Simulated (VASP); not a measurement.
# YS (I4mm) in VASP: notebook

Runs on YS. Level: PBEsol. Tasks: single point.

All numbers are computed with VASP 6.6.1; they aren't measurements. Logs are shortened: lines on timing, memory, paths and dates and some standing lists are left out, and cuts for length are marked.

## 1. The cell of the first run

The structure is tetragonal, space group I4mm (No. 107). The conventional cell has a = 3.880 Å, b = 3.880 Å, c = 5.487 Å, α = 90.00°, β = 90.00°, γ = 90.00°. Y (site symmetry 4mm) has 5 S at 2.24 to 2.79 Å within 3.0 Å. S (site symmetry 4mm) has 5 Y at 2.24 to 2.79 Å within 3.0 Å.

## 2. Single point, PBEsol

File INCAR:

```
  PREC = Accurate
  ENCUT = 520
  EDIFF = 1E-7
  ISMEAR = 0
  SIGMA = 0.15
  LREAL = False
  LASPH = True
  NELM = 60
  ALGO = Normal
  ISIF = 2
  LWAVE = False
  LCHARG = True
  GGA = PS
  LELF = True
  LVHAR = True
  NBANDS = 16
```

File KPOINTS:

```
regular mesh
0
Gamma
  16 16 16
```

File POSCAR:

```
YS
1.0
    0.0000000000      2.7436500000      2.7436500000
    2.7436500000      0.0000000000      2.7436500000
    2.7436500000      2.7436500000      0.0000000000
Y S
1 1
Direct
    0.5000000000      0.5000000000      0.5000000000
    0.0911194941      0.0911194941     -0.0911194941
```

Potentials or basis: VASP PAW PBE potentials, release 64 (Y_sv, S).

Started as:

```
> cat potpaw_PBE.64/Y_sv/POTCAR potpaw_PBE.64/S/POTCAR > POTCAR
> mpirun -np 1 vasp_std > vasp.out
```

OUTCAR:

```text
PREC = Accurate
   ENCUT = 520
   EDIFF = 1E-7
   ISMEAR = 0
   LREAL = False
   LASPH = True
   NELM = 60
   ISIF = 2
   GGA = PS

 ion  position               nearest neighbor table
   1  0.500  0.500  0.500-   2 2.24   2 2.79   2 2.79   2 2.79   2 2.79   2 3.24
   2  0.091  0.091  0.909-   1 2.24   1 2.79   1 2.79   1 2.79   1 2.79   1 3.24

  LATTYP: Found a face centered cubic cell.
 ALAT       =     5.4873000000

  Lattice vectors:

 A1 = (   0.0000000000,   2.7436500000,   2.7436500000)
 A2 = (   2.7436500000,   0.0000000000,   2.7436500000)
 A3 = (   2.7436500000,   2.7436500000,   0.0000000000)

Analysis of symmetry for initial positions (statically):
=====================================================================
 Subroutine PRICEL returns:
 Original cell was already a primitive cell.

 Routine SETGRP: Setting up the symmetry group for a
 face centered cubic supercell.

 Subroutine GETGRP returns: Found  8 space group operations
 (whereof  8 operations were pure point group operations)
 out of a pool of 48 trial point group operations.

The static configuration has the point symmetry C_4v.

Analysis of symmetry for dynamics (positions and initial velocities):
=====================================================================
 Subroutine PRICEL returns:
 Original cell was already a primitive cell.

 Routine SETGRP: Setting up the symmetry group for a
 face centered cubic supercell.

 Subroutine GETGRP returns: Found  8 space group operations
 (whereof  8 operations were pure point group operations)
 out of a pool of 48 trial point group operations.

The dynamic configuration has the point symmetry C_4v.

 Subroutine INISYM returns: Found  8 space group operations
 (whereof  8 operations are pure point group operations),
 and found     1 'primitive' translations

----------------------------------------------------------------------------------------

                                     Primitive cell

  volume of cell :      41.3063

  direct lattice vectors                    reciprocal lattice vectors
     0.000000000  2.743650000  2.743650000    -0.182238988  0.182238988  0.182238988
     2.743650000  0.000000000  2.743650000     0.182238988 -0.182238988  0.182238988
     2.743650000  2.743650000  0.000000000     0.182238988  0.182238988 -0.182238988

  length of vectors
     3.880107040  3.880107040  3.880107040     0.315647187  0.315647187  0.315647187

  position of ions in fractional coordinates (direct lattice)
     0.500000000  0.500000000  0.500000000
     0.091119494  0.091119494  0.908880506

  ion indices of the primitive-cell ions
   primitive index   ion index
                 1           1
                 2           2

----------------------------------------------------------------------------------------

 KPOINTS: regular mesh

Automatic generation of k-mesh.
 Grid dimensions read from file:
 generate k-points for:   16   16   16

 Generating k-lattice:

  Cartesian coordinates                     Fractional coordinates (reciprocal lattice)
    -0.011389937  0.011389937  0.011389937     0.062500000  0.000000000  0.000000000
     0.011389937 -0.011389937  0.011389937     0.000000000  0.062500000  0.000000000
     0.011389937  0.011389937 -0.011389937     0.000000000  0.000000000  0.062500000

  Length of vectors
     0.019727949  0.019727949  0.019727949

  Shift w.r.t. Gamma in fractional coordinates (k-lattice)
     0.000000000  0.000000000  0.000000000

 Subroutine IBZKPT returns following result:
 ===========================================

 Found    349 irreducible k-points:

 Following reciprocal coordinates:
            Coordinates               Weight
  0.000000  0.000000  0.000000      1.000000
  0.062500  0.000000  0.000000      8.000000
  0.125000  0.000000  0.000000      8.000000
  0.187500  0.000000  0.000000      8.000000
  0.250000  0.000000  0.000000      8.000000
  0.312500  0.000000  0.000000      8.000000
[... 16 lines left out ...]
  0.000000  0.437500  0.062500     16.000000
  0.500000  0.062500  0.000000      8.000000
 [... further k-points ...]
   k-points           NKPTS =    349   k-points in BZ     NKDIM =    349   number of bands    NBANDS=     16
   number of dos      NEDOS =    301   number of ions     NIONS =      2
   total plane-waves  NPLWV =  27000
   dimension x,y,z NGX =    30 NGY =   30 NGZ =   30
   dimension x,y,z NGXF=    60 NGYF=   60 NGZF=   60
   ions per type =               1   1
   NGX,Y,Z   is equivalent  to a cutoff of  12.85, 12.85, 12.85 a.u.
   NGXF,Y,Z  is equivalent  to a cutoff of  25.71, 25.71, 25.71 a.u.
 SYSTEM =  unknown system
   PREC   = accura    normal or accurate (medium, high low for compatibility)
   ISTART =      0    job   : 0-new  1-cont  2-samecut
   ICHARG =      2    charge: 1-file 2-atom 10-const
   ISPIN  =      1    spin polarized calculation?
   LNONCOLLINEAR =      F non collinear calculations
   LSORBIT =      F    spin-orbit coupling
   LASPH  =      T    aspherical Exc in radial PAW
   ENCUT  =  520.0 eV  38.22 Ry    6.18 a.u.   7.21  7.21  7.21*2*pi/ulx,y,z
   NELM   =     60;   NELMIN=  2; NELMDL= -5     # of ELM steps
   EDIFF  = 0.1E-06   stopping-criterion for ELM
   LREAL  =      F    real-space projection
   EDIFFG = 0.1E-05   stopping-criterion for IOM
   NSW    =      0    number of steps for IOM
   IBRION =     -1    ionic relax: 0-MD 1-quasi-New 2-CG
   NFREE  =      0    steps in history (QN), initial steepest desc. (CG)
   ISIF   =      2    stress and relaxation
   ISYM   =      2    0-nonsym 1-usesym 2-fastsym
   POTIM  = 0.5000    time-step for ionic-motion
   TEBEG  =    0.0;   TEEND  =   0.0 temperature during run
   PSTRESS=    0.0 pullay stress
   NELECT =      17.0000    total number of electrons
   NUPDOWN=      -1.0000    fix difference up-down
   EMIN   =  10.00;   EMAX   =-10.00  energy-range for DOS
   EFERMI =   0.00;   METHOD = LEGACY
   ISMEAR =     0;   SIGMA  =   0.15  broadening in eV -4-tet -1-fermi 0-gaus
   EFERMI_NEDOS =   21; number of points for ismear=-14 and -15
   IALGO  =     38    algorithm
   IMIX   =      4    mixing-type and parameters
     AMIX     =   0.40;   BMIX     =  1.00
     AMIX_MAG =   1.60;   BMIX_MAG =  1.00
  volume/ion in A,a.u.               =      20.65       139.37
  Fermi-wavevector in a.u.,A,eV,Ry     =   1.217734  2.301184 20.175754  1.482876
  Thomas-Fermi vector in A             =   2.353044
   LORBIT       =      0    0 simple, 1 ext, 2 COOP (PROOUT), +10 PAW based schemes
   GGA     = PS    functional components
   LHFCALC =     F    Hartree Fock is set to
   AEXX    =    0.0000 exact exchange contribution
   IVDW    =     0    specifies the selected vdW correction
   LEPSILON=     F    determine dielectric tensor
   LRPA    =     F    only Hartree local field effects (RPA)
 non-spin polarized calculation
 Gauss-broadening in eV      SIGMA  =   0.15
  energy-cutoff  :      520.00
  volume of cell :       41.31
 maximum number of plane-waves:      1139
 NGX is ok and might be reduce to    30
   NGX = 15   NGY = 15   NGZ = 15

 number of electron      17.0000001 magnetization

 Free energy of the ion-electron system (eV)
  ---------------------------------------------------
  ext. energy  EPLUGINS =         0.00000000
  ---------------------------------------------------
  free energy    TOTEN  =       -14.30905817 eV

  energy without entropy =      -14.29561532  energy(sigma->0) =      -14.30233674

 E-fermi :   6.5515     XC(G=0): -10.6154

 val. band max:        6.5484792969   @ k =  -0.3125   0.3750   0.1875
 cond. band min:       6.5608663216   @ k =   0.3125   0.0625  -0.3750
 fundamental gap:      0.0123870247
 Fermi energy:         6.5514934327

 k-point     1 :       0.0000    0.0000    0.0000
  band No.  band energies     occupation
      1     -36.3731      2.00000
      2     -16.6677      2.00000
      3     -16.3185      2.00000
      4     -16.3185      2.00000
      5      -8.3056      2.00000
      6       2.4505      2.00000
[... 8 lines left out ...]
     15      12.6245      0.00000
     16      19.0335      0.00000

 k-point     2 :       0.0625    0.0000    0.0000
  band No.  band energies     occupation
      1     -36.3718      2.00000
      2     -16.6772      2.00000
      3     -16.3302      2.00000
      4     -16.3202      2.00000
      5      -8.2604      2.00000
      6       2.2109      2.00000
[... 8 lines left out ...]
     15      12.8136      0.00000
     16      18.5454      0.00000

 k-point     3 :       0.1250    0.0000    0.0000
  band No.  band energies     occupation
      1     -36.3683      2.00000
      2     -16.7065      2.00000
      3     -16.3605      2.00000
      4     -16.3250      2.00000
      5      -8.1311      2.00000
      6       1.7890      2.00000
[... 8 lines left out ...]
     15      13.3304      0.00000
     16      17.5432      0.00000

 k-point     4 :       0.1875    0.0000    0.0000
  band No.  band energies     occupation
      1     -36.3631      2.00000
      2     -16.7563      2.00000
      3     -16.3977      2.00000
      4     -16.3323      2.00000
      5      -7.9354      2.00000
      6       1.2948      2.00000
[... 8 lines left out ...]
     15      13.9974      0.00000
     16      16.5213      0.00000
[... 324 lines left out ...]
 k-point    22 :       0.4375    0.0625    0.0000
  band No.  band energies     occupation
      1     -36.3422      2.00000
      2     -16.9951      2.00000
      3     -16.4775      2.00000
      4     -16.3669      2.00000
      5      -7.1412      2.00000
      6      -0.1530      2.00000
[... 8 lines left out ...]
     15      14.3889      0.00000
     16      14.3993      0.00000

 k-point    23 :       0.0000    0.4375    0.0625
  band No.  band energies     occupation
      1     -36.3424      2.00000
      2     -16.9769      2.00000
      3     -16.4917      2.00000
      4     -16.3656      2.00000
      5      -7.1540      2.00000
      6      -0.1752      2.00000
[... 8 lines left out ...]
     15      13.9496      0.00000
     16      14.5184      0.00000

 k-point    24 :       0.5000    0.0625    0.0000
  band No.  band energies     occupation
      1     -36.3403      2.00000
      2     -17.0110      2.00000
      3     -16.4923      2.00000
      4     -16.3666      2.00000
      5      -7.0655      2.00000
      6      -0.2914      2.00000
[... 8 lines left out ...]
     15      14.4551      0.00000
     16      14.6750      0.00000

 [... further k-points ...]
[... 5 lines left out ...]
  --------------------------------------------------------------------------------------
  -------------------------------------------------------------------------------------
  Total       -0.5802799     -0.5802799      9.8608436      0.0000000     -0.0000000      0.0000000
  in kB      -22.5077444    -22.5077444    382.4798243      0.0000000     -0.0000000      0.0000000
  external PRESSURE =     112.4881118 kB  Pullay stress =       0.0000000 kB

 VOLUME and BASIS-vectors are now :
 -----------------------------------------------------------------------------
  energy-cutoff  :      520.00
  volume of cell :       41.31
      direct lattice vectors                 reciprocal lattice vectors
     0.000000000  2.743650000  2.743650000    -0.182238988  0.182238988  0.182238988
     2.743650000  0.000000000  2.743650000     0.182238988 -0.182238988  0.182238988
     2.743650000  2.743650000  0.000000000     0.182238988  0.182238988 -0.182238988

 POSITION                                       TOTAL-FORCE (eV/Angst)
 -----------------------------------------------------------------------------------
      2.74365      2.74365      2.74365         0.000000      0.000000      5.743238
      2.74365      2.74365      0.50000         0.000000      0.000000     -5.743238
 -----------------------------------------------------------------------------------
    total drift:                               -0.000000     -0.000000     -0.000037

  FREE ENERGIE OF THE ION-ELECTRON SYSTEM (eV)
  ---------------------------------------------------
  free  energy   TOTEN  =       -14.3090581706 eV

  energy  without entropy=      -14.2956153167  energy(sigma->0) =      -14.30233674
```

Run time: 7.5 min. Hardware: 1 thread of Oxide Virtual Turin-like, shared host; peak memory 0.35 GiB.

Results:

| Quantity | Value |
| --- | --- |
| Free energy | -14.3091 eV |
| Pressure | 11.2 GPa |
| Largest force | 5.743 eV/Å |

Forces in eV/Å, atoms in the order of the input:
```
Y    0.000  0.000  5.743
S    0.000  0.000 -5.743
```

Stress tensor (GPa, compression positive):
```
-2.25  0.00  0.00
 0.00 -2.25  0.00
 0.00  0.00 38.25
```

Caveat: the cell differs from its parent crystal (all S atoms moved -0.500 Å, as atom 2 towards its neighbour atom 1 (Y) at 2.744 Å); the PAW data sets were made with another functional, which shifts forces and pressure a little.

## 3. Single point, PBEsol

File INCAR:

```
PREC = Accurate
ENCUT = 520
EDIFF = 1E-7
ISMEAR = 0
SIGMA = 0.15
LREAL = False
LASPH = True
NELM = 80
ALGO = Normal
ISIF = 2
LWAVE = False
LCHARG = False
GGA = PS
NBANDS = 16
```

File KPOINTS:

```
Automatic mesh
0
Gamma
  16 16 16
```

Changes to POSCAR since step 2:

```diff
@@ -9,2 +9,2 @@
     0.5000000000      0.5000000000      0.5000000000
-    0.0911194941      0.0911194941     -0.0911194941
+   -0.0683396206     -0.0683396206      0.0683396206
```

Potentials or basis: VASP PAW PBE potentials, release 64 (Y_sv, S).

Started as:

```
> cat potpaw_PBE.64/Y_sv/POTCAR potpaw_PBE.64/S/POTCAR > POTCAR
> mpirun -np 1 vasp_std > vasp.out
```

OUTCAR:

```text
PREC = Accurate
   ENCUT = 520
   EDIFF = 1E-7
   ISMEAR = 0
   LREAL = False
   LASPH = True
   NELM = 80
   ISIF = 2
   GGA = PS

 ion  position               nearest neighbor table
   1  0.500  0.500  0.500-   2 2.37   2 2.77   2 2.77   2 2.77   2 2.77   2 3.12
   2  0.932  0.932  0.068-   1 2.37   1 2.77   1 2.77   1 2.77   1 2.77   1 3.12

  LATTYP: Found a face centered cubic cell.
 ALAT       =     5.4873000000

  Lattice vectors:

 A1 = (   0.0000000000,   2.7436500000,   2.7436500000)
 A2 = (   2.7436500000,   0.0000000000,   2.7436500000)
 A3 = (   2.7436500000,   2.7436500000,   0.0000000000)

Analysis of symmetry for initial positions (statically):
=====================================================================
 Subroutine PRICEL returns:
 Original cell was already a primitive cell.

 Routine SETGRP: Setting up the symmetry group for a
 face centered cubic supercell.

 Subroutine GETGRP returns: Found  8 space group operations
 (whereof  8 operations were pure point group operations)
 out of a pool of 48 trial point group operations.

[... 156 lines left out ...]
  ---------------------------------------------------
  ext. energy  EPLUGINS =         0.00000000
  ---------------------------------------------------
  free energy    TOTEN  =       -14.88577990 eV

  energy without entropy =      -14.87412763  energy(sigma->0) =      -14.87995376

 E-fermi :   6.6293     XC(G=0): -10.6448

 val. band max:        6.6272204713   @ k =   0.0625   0.5000   0.2500
 cond. band min:       6.6315095488   @ k =   0.1875   0.0000   0.0000
 fundamental gap:      0.0042890776
 Fermi energy:         6.6293411422

 k-point     1 :       0.0000    0.0000    0.0000
  band No.  band energies     occupation
      1     -36.4234      2.00000
      2     -16.5515      2.00000
      3     -16.3766      2.00000
      4     -16.3766      2.00000
      5      -8.3408      2.00000
      6       2.7975      2.00000
[... 433 lines left out ...]
      3     -16.5034      2.00000
      4     -16.4199      2.00000
      5      -7.0812      2.00000
      6      -0.2996      2.00000
[... 8 lines left out ...]
     15      14.2958      0.00000
     16      14.3070      0.00000

 [... further k-points ...]
[... 5 lines left out ...]
  --------------------------------------------------------------------------------------
  -------------------------------------------------------------------------------------
  Total       -0.5424844     -0.5424844      5.1391826      0.0000000      0.0000000      0.0000000
  in kB      -21.0417425    -21.0417425    199.3372733      0.0000000      0.0000000      0.0000000
  external PRESSURE =      52.4179294 kB  Pullay stress =       0.0000000 kB

 VOLUME and BASIS-vectors are now :
 -----------------------------------------------------------------------------
  energy-cutoff  :      520.00
  volume of cell :       41.31
      direct lattice vectors                 reciprocal lattice vectors
     0.000000000  2.743650000  2.743650000    -0.182238988  0.182238988  0.182238988
     2.743650000  0.000000000  2.743650000     0.182238988 -0.182238988  0.182238988
     2.743650000  2.743650000  0.000000000     0.182238988  0.182238988 -0.182238988

 POSITION                                       TOTAL-FORCE (eV/Angst)
 -----------------------------------------------------------------------------------
      2.74365      2.74365      2.74365         0.000000      0.000000     -3.610708
      2.74365      2.74365      5.11230         0.000000      0.000000      3.610708
 -----------------------------------------------------------------------------------
    total drift:                                0.000000      0.000000      0.000012

  FREE ENERGIE OF THE ION-ELECTRON SYSTEM (eV)
  ---------------------------------------------------
  free  energy   TOTEN  =       -14.8857798952 eV

  energy  without entropy=      -14.8741276325  energy(sigma->0) =      -14.87995376
```

stdout:

```text
POSCAR found type information on POSCAR Y S
 POSCAR found :  2 types and       2 ions
 scaLAPACK will be used
 -----------------------------------------------------------------------------
|                                                                             |
|                                                                             |
|     You enforced a specific xc type in the INCAR file but a different       |
|     I HOPE YOU KNOW WHAT YOU ARE DOING!                                     |
|                                                                             |
 -----------------------------------------------------------------------------

 LDA part: xc-table for (Slater+PW92), standard interpolation
 POSCAR, INCAR and KPOINTS ok, starting setup
 FFT: planning ... GRIDC
 FFT: planning ... GRID_SOFT
 FFT: planning ... GRID
 WAVECAR not read
 entering main loop
```

Run time: 7.7 min. Hardware: 1 thread of Oxide Virtual Turin-like, shared host; peak memory 0.35 GiB.

What came out:

```
Free energy   : -14.8858 eV
Pressure      : 5.2 GPa
Largest force : 3.611 eV/Å
```

Forces on the atoms (eV/Å):
```
Y    0.000  0.000 -3.611
S    0.000  0.000  3.611
```

Stress tensor (GPa, compression positive):
```
-2.10  0.00  0.00
 0.00 -2.10  0.00
 0.00  0.00 19.93
```

Caveat: the cell differs from its parent crystal (all S atoms moved +0.375 Å, as atom 2 towards its neighbour atom 1 (Y) at 2.744 Å); the PAW data sets were made with another functional, which shifts forces and pressure a little.

## 4. Single point, PBEsol

File INCAR:

```
SYSTEM = YS
  PREC = Accurate
  ENCUT = 520
  EDIFF = 1E-7
  ISMEAR = 0
  SIGMA = 0.15
  LREAL = .FALSE.
  LASPH = .TRUE.
  NELM = 80
  ALGO = Normal
  ISIF = 2
  LWAVE = .FALSE.
  LCHARG = .FALSE.
  GGA = PS
  NBANDS = 16
```

File KPOINTS:

```
regular mesh
0
G
  16 16 16
  0 0 0
```

Changes to POSCAR since step 3:

```diff
@@ -9,2 +9,2 @@
     0.5000000000      0.5000000000      0.5000000000
-   -0.0683396206     -0.0683396206      0.0683396206
+    0.0455597471      0.0455597471     -0.0455597471
```

Started as:

```
> cat potpaw_PBE.64/Y_sv/POTCAR potpaw_PBE.64/S/POTCAR > POTCAR
> mpirun -np 1 vasp_std > vasp.out
```

It took 7.9 min on 1 thread of Oxide Virtual Turin-like, shared host; peak memory 0.35 GiB.

Results (log left out):

| Item | Value |
| --- | --- |
| Free energy | -15.2345 eV |
| Pressure | 1.3 GPa |
| Largest force | 2.063 eV/Å |

Forces in eV/Å, atoms in the order of the input:
```
Y    0.000  0.000  2.063
S    0.000  0.000 -2.063
```

Stress tensor (GPa, compression positive):
```
-1.85  0.00  0.00
 0.00 -1.85  0.00
 0.00  0.00  7.72
```

Levels at points of the mesh, in eV from the Fermi level:
```
           k point  band 7  band 8  band 9  band 10  band 11  band 12
(0.00, 0.00, 0.00)   -3.61   -3.61   -0.08     0.17     0.17     0.76
(0.50, 0.00, 0.00)   -5.19   -5.15    1.75     2.58     2.79     2.97
(0.50, 0.50, 0.00)   -4.07   -4.07   -2.31     2.07     2.96     3.72
(0.00, 0.50, 0.50)   -4.53   -4.08   -1.77     2.10     3.08     3.86
```

Caveat: the cell differs from its parent crystal (all S atoms moved -0.250 Å, as atom 2 towards its neighbour atom 1 (Y) at 2.744 Å); the PAW data sets were made with another functional, which shifts forces and pressure a little.

[end of part 1 of 2]
